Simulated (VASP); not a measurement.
# CuTe (Pmmn) in VASP: settings compared, part 2 of 2

VASP 6.6.1. The steps go on from the part before.

## 3. Single point, LDA

File INCAR:

```
SYSTEM = CuTe
PREC = Accurate
ENCUT = 520
EDIFF = 1E-6
ISMEAR = -1
SIGMA = 0.1
LREAL = .FALSE.
LASPH = .TRUE.
NELM = 80
ALGO = Normal
ISIF = 2
LWAVE = .FALSE.
LCHARG = .FALSE.
NBANDS = 25
```

File KPOINTS:

```
Automatic mesh
0
G
  7 5 3
  0 0 0
```

File POSCAR:

```
CuTe
1.0
    3.1550000000      0.0000000000      0.0000000000
    0.0000000000      4.0920000000      0.0000000000
    0.0000000000      0.0000000000      6.9560000000
Cu Te
2 2
Direct
    0.0000000000      0.5000000000      0.4527000000
    0.5000000000      0.0000000000      0.5473000000
    0.0000000000      0.0000000000      0.2213000000
    0.5000000000      0.5000000000      0.7787000000
```

Potentials or basis: VASP PAW LDA potentials, release 64 (Cu, Te).

The run is started by

```console
> cat potpaw_LDA.64/Cu/POTCAR potpaw_LDA.64/Te/POTCAR > POTCAR
> mpirun -np 1 vasp_std > vasp.out
```

OUTCAR:

```text
SYSTEM = CuTe
   PREC = Accurate
   ENCUT = 520
   EDIFF = 1E-6
   ISMEAR = -1
   LREAL = .FALSE.
   LASPH = .TRUE.
   NELM = 80
   ISIF = 2

 ion  position               nearest neighbor table
   1  0.000  0.500  0.453-   3 2.60   3 2.60   2 2.67   2 2.67   2 2.67   2 2.67   4 2.76   4 2.76

   2  0.500  0.000  0.547-   4 2.60   4 2.60   1 2.67   1 2.67   1 2.67   1 2.67   3 2.76   3 2.76

   3  0.000  0.000  0.221-   1 2.60   1 2.60   2 2.76   2 2.76
   4  0.500  0.500  0.779-   2 2.60   2 2.60   1 2.76   1 2.76

  LATTYP: Found a simple orthorhombic cell.
 ALAT       =     3.1550000000
 B/A-ratio  =     1.2969889065
 C/A-ratio  =     2.2047543582

  Lattice vectors:

 A1 = (   3.1550000000,   0.0000000000,   0.0000000000)
 A2 = (   0.0000000000,   4.0920000000,   0.0000000000)
 A3 = (   0.0000000000,   0.0000000000,   6.9560000000)

Analysis of symmetry for initial positions (statically):
=====================================================================
 Subroutine PRICEL returns:
 Original cell was already a primitive cell.

 Routine SETGRP: Setting up the symmetry group for a
 simple orthorhombic supercell.

[... 171 lines left out ...]

 E-fermi :   6.4293     XC(G=0): -10.3774

 val. band max:        6.2342187991   @ k =   0.1429   0.0000   0.3333
 cond. band min:       6.4350928814   @ k =   0.1429   0.0000   0.3333
 fundamental gap:      0.2008740823
 Fermi energy:         6.4292925160

 k-point     1 :       0.0000    0.0000    0.0000
  band No.  band energies     occupation
      1      -6.7679      2.00000
      2      -5.7696      2.00000
      3      -0.2207      2.00000
      4       2.2059      2.00000
      5       2.2483      2.00000
      6       3.0372      2.00000
[... 661 lines left out ...]
     24      12.5927      0.00000
     25      13.0036      0.00000

------------------------ aborting loop because EDIFF is reached ----------------------------------------

  FORCE on cell =-STRESS in cart. coord.  units (eV):
  Direction    XX          YY          ZZ          XY          YZ          ZX
  --------------------------------------------------------------------------------------
  -------------------------------------------------------------------------------------
  Total       -2.9256852     -3.3724402     -2.5743797      0.0000000      0.0000000      0.0000000
  in kB      -52.1967677    -60.1672657    -45.9291724      0.0000000      0.0000000      0.0000000
  external PRESSURE =     -52.7644020 kB  Pullay stress =       0.0000000 kB

 VOLUME and BASIS-vectors are now :
 -----------------------------------------------------------------------------
  energy-cutoff  :      520.00
  volume of cell :       89.80
      direct lattice vectors                 reciprocal lattice vectors
     3.155000000  0.000000000  0.000000000     0.316957211  0.000000000  0.000000000
     0.000000000  4.092000000  0.000000000     0.000000000  0.244379277  0.000000000
     0.000000000  0.000000000  6.956000000     0.000000000  0.000000000  0.143760782

 POSITION                                       TOTAL-FORCE (eV/Angst)
 -----------------------------------------------------------------------------------
      0.00000      2.04600      3.14898         0.000000      0.000000      0.157220
      1.57750      0.00000      3.80702         0.000000      0.000000     -0.157220
      0.00000      0.00000      1.53936         0.000000      0.000000      0.499778
      1.57750      2.04600      5.41664         0.000000      0.000000     -0.499778
 -----------------------------------------------------------------------------------
    total drift:                                0.000000      0.000000      0.000000

  FREE ENERGIE OF THE ION-ELECTRON SYSTEM (eV)
  ---------------------------------------------------
  free  energy   TOTEN  =       -17.1375293337 eV

  energy  without entropy=      -17.0982406359  energy(sigma->0) =      -17.11788498
```

OSZICAR:

```text
N       E                     dE             d eps       ncg     rms          rms(c)
DAV:   1     0.236229784444E+03    0.23623E+03   -0.14173E+04  1200   0.158E+03
DAV:   2     0.248871961658E-01   -0.23620E+03   -0.22392E+03  1202   0.309E+02
DAV:   3    -0.180793682437E+02   -0.18104E+02   -0.17370E+02  1620   0.111E+02
DAV:   4    -0.187765913200E+02   -0.69722E+00   -0.69510E+00  1568   0.186E+01
DAV:   5    -0.188049929349E+02   -0.28402E-01   -0.28398E-01  1920   0.368E+00    0.151E+01
DAV:   6    -0.193892123452E+02   -0.58422E+00   -0.25855E+01  1458   0.137E+02    0.110E+01
DAV:   7    -0.171465334609E+02    0.22427E+01   -0.72998E+00  1571   0.796E+01    0.359E+00
DAV:   8    -0.171863509683E+02   -0.39818E-01   -0.10104E+00  1901   0.201E+01    0.222E+00
DAV:   9    -0.171371663029E+02    0.49185E-01   -0.28223E-01  1702   0.138E+01    0.138E+00
DAV:  10    -0.171438351668E+02   -0.66689E-02   -0.31748E-02  1568   0.531E+00    0.102E+00
DAV:  11    -0.171377673067E+02    0.60679E-02   -0.83536E-03  1655   0.305E+00    0.161E-01
DAV:  12    -0.171374919294E+02    0.27538E-03   -0.38901E-03  1952   0.104E+00    0.467E-02
DAV:  13    -0.171375284561E+02   -0.36527E-04   -0.37403E-04  1334   0.103E-01    0.935E-02
DAV:  14    -0.171375293337E+02   -0.87765E-06   -0.73086E-06  1792   0.236E-02
   1 F= -.17137529E+02 E0= -.17117885E+02  d E =-.392887E-01
```

stdout:

```text
POSCAR found type information on POSCAR CuTe
 POSCAR found :  2 types and       4 ions
 scaLAPACK will be used
 LDA part: xc-table for (Slater(with rela. corr.)+CA(PZ))
 , standard interpolation
 POSCAR, INCAR and KPOINTS ok, starting setup
 FFT: planning ... GRIDC
 FFT: planning ... GRID_SOFT
 FFT: planning ... GRID
 WAVECAR not read
 entering main loop
```

Run time: 27 s. Hardware: 1 thread of Intel Xeon Platinum 8488C (Sapphire Rapids), shared host; peak memory 0.18 GiB.

What came out:

- Free energy: -17.1375 eV
- Pressure: -5.3 GPa
- Largest force: 0.500 eV/Å
- Band gap on the k mesh: none (metal or under the smearing width)

Forces in eV/Å, atoms in the order of the input:
```
Cu   0.000  0.000  0.157
Cu   0.000  0.000 -0.157
Te   0.000  0.000  0.500
Te   0.000  0.000 -0.500
```

Levels at points of the mesh, in eV from the Fermi level:
| k point | band 13 | band 14 | band 15 | band 16 | band 17 | band 18 | band 19 | band 20 |
| --- | --- | --- | --- | --- | --- | --- | --- | --- |
| (0.00, 0.00, 0.00) | -2.33 | -1.94 | -1.01 | 0.18 | 1.40 | 1.70 | 2.38 | 3.08 |

## 4. Single point, r2SCAN

POSCAR is that of step 3.

File INCAR.step1:

```
PREC = Accurate ; ENCUT = 520
ISMEAR = -1 ; SIGMA = 0.1
LREAL = F ; LASPH = T
NELM = 80 ; NBANDS = 25
GGA = PE ; ALGO = Normal
EDIFF = 1E-4 ; LWAVE = T
LCHARG = F
```

File INCAR.step2:

```
PREC = Accurate ; ENCUT = 520
EDIFF = 1E-6 ; ISMEAR = -1
SIGMA = 0.1 ; LREAL = F
LASPH = T ; NELM = 80
ALGO = Normal ; ISIF = 2
LWAVE = F ; LCHARG = F
METAGGA = R2SCAN ; LMIXTAU = T
NBANDS = 25 ; ISTART = 1
```

File KPOINTS:

```
Automatic mesh
0
Gamma
  7 5 3
```

Potentials or basis: VASP PAW PBE potentials, release 64 (Cu, Te).

The run is started by

```console
> cat potpaw_PBE.64/Cu/POTCAR potpaw_PBE.64/Te/POTCAR > POTCAR
> cp INCAR.step1 INCAR
> mpirun -np 1 vasp_std > vasp.out
> cp INCAR.step2 INCAR
> mpirun -np 1 vasp_std > vasp.out
```

OUTCAR:

```text
PREC = Accurate
   ENCUT = 520
   EDIFF = 1E-6
   ISMEAR = -1
   LREAL = F
   LASPH = T
   NELM = 80
   ISIF = 2
   METAGGA = R2SCAN
   ISTART = 1

 ion  position               nearest neighbor table
   1  0.000  0.500  0.453-   3 2.60   3 2.60   2 2.67   2 2.67   2 2.67   2 2.67   4 2.76   4 2.76

   2  0.500  0.000  0.547-   4 2.60   4 2.60   1 2.67   1 2.67   1 2.67   1 2.67   3 2.76   3 2.76

   3  0.000  0.000  0.221-   1 2.60   1 2.60   2 2.76   2 2.76
   4  0.500  0.500  0.779-   2 2.60   2 2.60   1 2.76   1 2.76
[... 874 lines left out ...]
  Direction    XX          YY          ZZ          XY          YZ          ZX
  --------------------------------------------------------------------------------------
  -------------------------------------------------------------------------------------
  Total       -0.4442902     -0.3678485      0.1382153      0.0000000      0.0000000      0.0000000
  in kB       -7.9265229     -6.5627376      2.4658805      0.0000000      0.0000000      0.0000000
  external PRESSURE =      -4.0077934 kB  Pullay stress =       0.0000000 kB

 VOLUME and BASIS-vectors are now :
 -----------------------------------------------------------------------------
  energy-cutoff  :      520.00
  volume of cell :       89.80
      direct lattice vectors                 reciprocal lattice vectors
     3.155000000  0.000000000  0.000000000     0.316957211  0.000000000  0.000000000
     0.000000000  4.092000000  0.000000000     0.000000000  0.244379277  0.000000000
     0.000000000  0.000000000  6.956000000     0.000000000  0.000000000  0.143760782

 POSITION                                       TOTAL-FORCE (eV/Angst)
 -----------------------------------------------------------------------------------
      0.00000      2.04600      3.14898         0.000000      0.000000      0.091850
      1.57750      0.00000      3.80702         0.000000      0.000000     -0.091850
      0.00000      0.00000      1.53936         0.000000      0.000000      0.265927
      1.57750      2.04600      5.41664         0.000000      0.000000     -0.265927
 -----------------------------------------------------------------------------------
    total drift:                                0.000000      0.000000     -0.000000

  FREE ENERGIE OF THE ION-ELECTRON SYSTEM (eV)
  ---------------------------------------------------
  free  energy   TOTEN  =       -72.8244963565 eV

  energy  without entropy=      -72.7879154363  energy(sigma->0) =      -72.80620590
```

OUTCAR.step1:

```text
PREC = Accurate
   ENCUT = 520
   ISMEAR = -1
   LREAL = F
   LASPH = T
[... 903 lines left out ...]
      0.00000      2.04600      3.14898         0.000000      0.000000      0.074663
      1.57750      0.00000      3.80702         0.000000      0.000000     -0.074663
      0.00000      0.00000      1.53936         0.000000      0.000000     -0.015253
      1.57750      2.04600      5.41664         0.000000      0.000000      0.015253
 -----------------------------------------------------------------------------------
    total drift:                                0.000000      0.000000     -0.000000

  FREE ENERGIE OF THE ION-ELECTRON SYSTEM (eV)
  ---------------------------------------------------
  free  energy   TOTEN  =       -14.0175378577 eV

  energy  without entropy=      -13.9781933754  energy(sigma->0) =      -13.99786562
```

Wall time 94 s (1 thread of Intel Xeon Platinum 8488C (Sapphire Rapids), shared host); peak memory 0.22 GiB.

Results:

```yaml
Free_energy: -72.8245 eV
Pressure: -0.4 GPa
Largest_force: 0.266 eV/Å
Band_gap_on_the_k_mesh: none (metal or under the smearing width)
```

Forces in eV/Å, atoms in the order of the input:
```
Cu   0.000  0.000  0.092
Cu   0.000  0.000 -0.092
Te   0.000  0.000  0.266
Te   0.000  0.000 -0.266
```

Caveat: the PAW data sets were made with another functional, which shifts forces and pressure a little. Spin-orbit coupling is left out, which matters for the levels of Te.

## 5. Overview

| level | potentials or basis | gap on the mesh (eV) | pressure (GPa) | largest force (eV/Å) |
| --- | --- | --- | --- | --- |
| BLYP | VASP PAW PBE potentials, release 64 (Cu, Te) | none | 6.5 | 0.34 |
| LDA | VASP PAW LDA potentials, release 64 (Cu, Te) | none | -5.3 | 0.50 |
| r2SCAN | VASP PAW PBE potentials, release 64 (Cu, Te) | none | -0.4 | 0.27 |

Alike in all rows: task single point; no spin polarisation; cell as given; k mesh 7 × 5 × 3; cutoff (eV) 520; smearing fermi-dirac 0.1 eV.

Caveats: the PAW data sets were made with another functional, which shifts forces and pressure a little (some runs); this functional lacks dispersion, which binds the layers, so the pressure and a relaxed spacing across them are unreliable (some runs).

Total energies depend on the potentials used, so only differences within one code and one set of settings carry meaning.
